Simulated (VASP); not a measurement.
# Si (I4/mmm) in VASP: notebook

The runs below take Si through single point, with LDA.

Program: VASP 6.6.1. These are calculated values, not measurements. Logs are shortened: lines on timing, memory, paths and dates and some standing lists are left out, and cuts for length are marked.

### 1 The cell of the first run

The structure is tetragonal, space group I4/mmm (No. 139). Conventional cell: a = 3.254 Å, b = 3.254 Å, c = 2.641 Å, α = 90.00°, β = 90.00°, γ = 90.00°. Si (site symmetry 4/mmm) has 14 Si at 2.64 to 3.25 Å within 3.5 Å.

### 2 Single point, LDA

INCAR reads:

```
PREC     = Accurate       # precision mode
ENCUT    = 520            # plane-wave cutoff, eV
EDIFF    = 1E-6           # SCF threshold, eV
ISMEAR   = -1             # smearing method
SIGMA    = 0.05           # smearing width, eV
LREAL    = False          # projectors in reciprocal space
LASPH    = True           # aspherical terms in the spheres
NELM     = 60             # most SCF steps
ALGO     = Normal         # electronic algorithm
ISIF     = 2              # what is computed and relaxed
LWAVE    = False          # write WAVECAR
LCHARG   = False          # write CHGCAR
GGA      = CA             # functional
NBANDS   = 8              # bands
```

KPOINTS reads:

```
regular mesh
0
Gamma
  13 13 13
```

POSCAR reads:

```
Si
1.0
   -1.6269149300      1.6269149300      1.3203298500
    1.6269149300     -1.6269149300      1.3203298500
    1.6269149300      1.6269149300     -1.3203298500
Si
1
Direct
    0.0000000000      0.0000000000      0.0000000000
```

Potentials or basis: VASP PAW LDA potentials, release 64 (Si).

Command:

```console
$ cat potpaw_LDA.64/Si/POTCAR > POTCAR
$ mpirun -np 1 vasp_std > vasp.out
```

OUTCAR:

```text
PREC = Accurate
   ENCUT = 520
   EDIFF = 1E-6
   ISMEAR = -1
   LREAL = False
   LASPH = True
   NELM = 60
   ISIF = 2
   GGA = CA

 ion  position               nearest neighbor table
   1  0.000  0.000  0.000-

  LATTYP: Found a body centered tetragonal cell.
 ALAT       =     3.2538298600
 C/A-ratio  =     0.8115543263

  Lattice vectors:

 A1 = (  -1.6269149300,   1.6269149300,   1.3203298500)
 A2 = (   1.6269149300,  -1.6269149300,   1.3203298500)
 A3 = (   1.6269149300,   1.6269149300,  -1.3203298500)

Analysis of symmetry for initial positions (statically):
=====================================================================
 Subroutine PRICEL returns:
 Original cell was already a primitive cell.

 Routine SETGRP: Setting up the symmetry group for a
 body centered tetragonal supercell.

 Subroutine GETGRP returns: Found 16 space group operations
 (whereof 16 operations were pure point group operations)
 out of a pool of 16 trial point group operations.

The static configuration has the point symmetry D_4h.

Analysis of symmetry for dynamics (positions and initial velocities):
=====================================================================
 Subroutine PRICEL returns:
 Original cell was already a primitive cell.

 Routine SETGRP: Setting up the symmetry group for a
 body centered tetragonal supercell.

 Subroutine GETGRP returns: Found 16 space group operations
 (whereof 16 operations were pure point group operations)
 out of a pool of 16 trial point group operations.

The dynamic configuration has the point symmetry D_4h.

 Subroutine INISYM returns: Found 16 space group operations
 (whereof 16 operations are pure point group operations),
 and found     1 'primitive' translations

----------------------------------------------------------------------------------------

                                     Primitive cell

  volume of cell :      13.9789

  direct lattice vectors                    reciprocal lattice vectors
    -1.626914930  1.626914930  1.320329850     0.000000000  0.307330144  0.378693249
     1.626914930 -1.626914930  1.320329850     0.307330144  0.000000000  0.378693249
     1.626914930  1.626914930 -1.320329850     0.307330144  0.307330144  0.000000000

  length of vectors
     2.652729781  2.652729781  2.652729781     0.487709334  0.487709334  0.434630458

  position of ions in fractional coordinates (direct lattice)
[... 77 lines left out ...]
   EDIFF  = 0.1E-05   stopping-criterion for ELM
   LREAL  =      F    real-space projection
   EDIFFG = 0.1E-04   stopping-criterion for IOM
   NSW    =      0    number of steps for IOM
   IBRION =     -1    ionic relax: 0-MD 1-quasi-New 2-CG
   NFREE  =      0    steps in history (QN), initial steepest desc. (CG)
   ISIF   =      2    stress and relaxation
   ISYM   =      2    0-nonsym 1-usesym 2-fastsym
   POTIM  = 0.5000    time-step for ionic-motion
   TEBEG  =    0.0;   TEEND  =   0.0 temperature during run
   PSTRESS=    0.0 pullay stress
   NELECT =       4.0000    total number of electrons
   NUPDOWN=      -1.0000    fix difference up-down
   EMIN   =  10.00;   EMAX   =-10.00  energy-range for DOS
   EFERMI =   0.00;   METHOD = LEGACY
   ISMEAR =    -1;   SIGMA  =   0.05  broadening in eV -4-tet -1-fermi 0-gaus
   EFERMI_NEDOS =   21; number of points for ismear=-14 and -15
   IALGO  =     38    algorithm
   IMIX   =      4    mixing-type and parameters
     AMIX     =   0.40;   BMIX     =  1.00
     AMIX_MAG =   1.60;   BMIX_MAG =  1.00
  volume/ion in A,a.u.               =      13.98        94.33
  Fermi-wavevector in a.u.,A,eV,Ry     =   1.078791  2.038620 15.834335  1.163791
  Thomas-Fermi vector in A             =   2.214739
   LORBIT       =      0    0 simple, 1 ext, 2 COOP (PROOUT), +10 PAW based schemes
   GGA     = CA    functional components
   LHFCALC =     F    Hartree Fock is set to
   AEXX    =    0.0000 exact exchange contribution
   IVDW    =     0    specifies the selected vdW correction
   LEPSILON=     F    determine dielectric tensor
   LRPA    =     F    only Hartree local field effects (RPA)
 non-spin polarized calculation
  energy-cutoff  :      520.00
  volume of cell :       13.98
 maximum number of plane-waves:       389
   NGX =  9   NGY =  9   NGZ =  9

 number of electron       3.9999999 magnetization

 Free energy of the ion-electron system (eV)
  ---------------------------------------------------
  ext. energy  EPLUGINS =         0.00000000
  ---------------------------------------------------
  free energy    TOTEN  =        -5.55463891 eV

  energy without entropy =       -5.54976258  energy(sigma->0) =       -5.55220074

 E-fermi :  10.5238     XC(G=0): -11.3941

 val. band max:       10.5233233110   @ k =  -0.3846   0.0769   0.0000
 cond. band min:      10.5319324291   @ k =  -0.1538   0.3846   0.1538
 fundamental gap:      0.0086091181
 Fermi energy:        10.5238402574

 k-point     1 :       0.0000    0.0000    0.0000
  band No.  band energies     occupation
      1      -4.1442      2.00000
      2      20.1292      0.00000
      3      20.5725      0.00000
      4      20.5725      0.00000
      5      23.5208      0.00000
      6      24.2251      0.00000
      7      25.7323      0.00000
      8      25.7323      0.00000
[... 243 lines left out ...]
 k-point    24 :       0.4615    0.1538    0.0000
  band No.  band energies     occupation
      1       3.0705      2.00000
      2       6.6900      2.00000
      3      11.0391      0.00007
      4      16.1133      0.00000
      5      19.4948      0.00000
      6      23.9488      0.00000
      7      27.7620      0.00000
      8      33.8966      0.00000

 [... further k-points ...]

------------------------ aborting loop because EDIFF is reached ----------------------------------------

  FORCE on cell =-STRESS in cart. coord.  units (eV):
  Direction    XX          YY          ZZ          XY          YZ          ZX
  --------------------------------------------------------------------------------------
  -------------------------------------------------------------------------------------
  Total        0.0740095      0.0740095     -0.1973181      0.0000000     -0.0000000      0.0000000
  in kB        8.4825446      8.4825446    -22.6154591      0.0000000     -0.0000000      0.0000000
  external PRESSURE =      -1.8834566 kB  Pullay stress =       0.0000000 kB

 VOLUME and BASIS-vectors are now :
 -----------------------------------------------------------------------------
  energy-cutoff  :      520.00
  volume of cell :       13.98
      direct lattice vectors                 reciprocal lattice vectors
    -1.626914930  1.626914930  1.320329850     0.000000000  0.307330144  0.378693249
     1.626914930 -1.626914930  1.320329850     0.307330144  0.000000000  0.378693249
     1.626914930  1.626914930 -1.320329850     0.307330144  0.307330144  0.000000000

 POSITION                                       TOTAL-FORCE (eV/Angst)
 -----------------------------------------------------------------------------------
      0.00000      0.00000      0.00000        -0.000000      0.000000      0.000000
 -----------------------------------------------------------------------------------
    total drift:                                0.000000      0.000000     -0.000000

  FREE ENERGIE OF THE ION-ELECTRON SYSTEM (eV)
  ---------------------------------------------------
  free  energy   TOTEN  =        -5.5546389083 eV

  energy  without entropy=       -5.5497625783  energy(sigma->0) =       -5.55220074
```

It took 20 s on 1 thread of Intel Xeon 8259CL, shared host; peak memory 0.12 GiB.

What came out:

```
Free energy            : -5.5546 eV
Pressure               : -0.2 GPa
Band gap on the k mesh : zero (band 2 reaches 20.13 eV, above the bottom of band 3 at 7.04 eV)
```

Stress tensor (GPa, compression positive):
```
 0.85  0.00  0.00
 0.00  0.85  0.00
 0.00  0.00 -2.26
```

Levels at points of the mesh, in eV from the Fermi level:
```tsv
k point	band 1	band 2	band 3	band 4	band 5
(0.00, 0.00, 0.00)	-14.67	9.61	10.05	10.05	13.00
```

### 3 Single point, LDA

This run uses another cell than the first one, of 14.26 Å³/atom, 1.020 times its volume.

INCAR reads:

```
SYSTEM = Si
PREC = Accurate ; ENCUT = 520
EDIFF = 1E-7 ; ISMEAR = -1
SIGMA = 0.05 ; LREAL = .False.
LASPH = .True. ; NELM = 100
ALGO = Normal ; ISIF = 2
LWAVE = .False. ; LCHARG = .True.
LELF = .True. ; LVHAR = .True.
NBANDS = 8
```

KPOINTS reads:

```
Automatic mesh
0
Gamma
  13 13 13
  0 0 0
```

POSCAR reads:

```
Si
1.0
   -1.6376895151      1.6376895151      1.3290740111
    1.6376895151     -1.6376895151      1.3290740111
    1.6376895151      1.6376895151     -1.3290740111
Si
1
Direct
    0.0000000000      0.0000000000      0.0000000000
```

Potentials or basis: VASP PAW LDA potentials, release 64 (Si).

Command:

```console
$ cat potpaw_LDA.64/Si/POTCAR > POTCAR
$ mpirun -np 1 vasp_std > vasp.out
```

It took 23 s on 1 thread of Intel Xeon 8259CL, shared host; peak memory 0.12 GiB.

It converged, with:

```yaml
Free_energy: -5.5527 eV
Pressure: -2.0 GPa
Band_gap_on_the_k_mesh: zero (band 2 reaches 19.82 eV, above the bottom of band 3 at 6.86 eV)
```

Stress tensor (GPa, compression positive):
```
-1.01  0.00  0.00
 0.00 -1.01  0.00
 0.00  0.00 -3.97
```

Levels at points of the mesh, in eV from the Fermi level:
```tsv
k point	band 1	band 2	band 3	band 4	band 5
(0.00, 0.00, 0.00)	-14.48	9.57	9.85	9.85	12.91
```
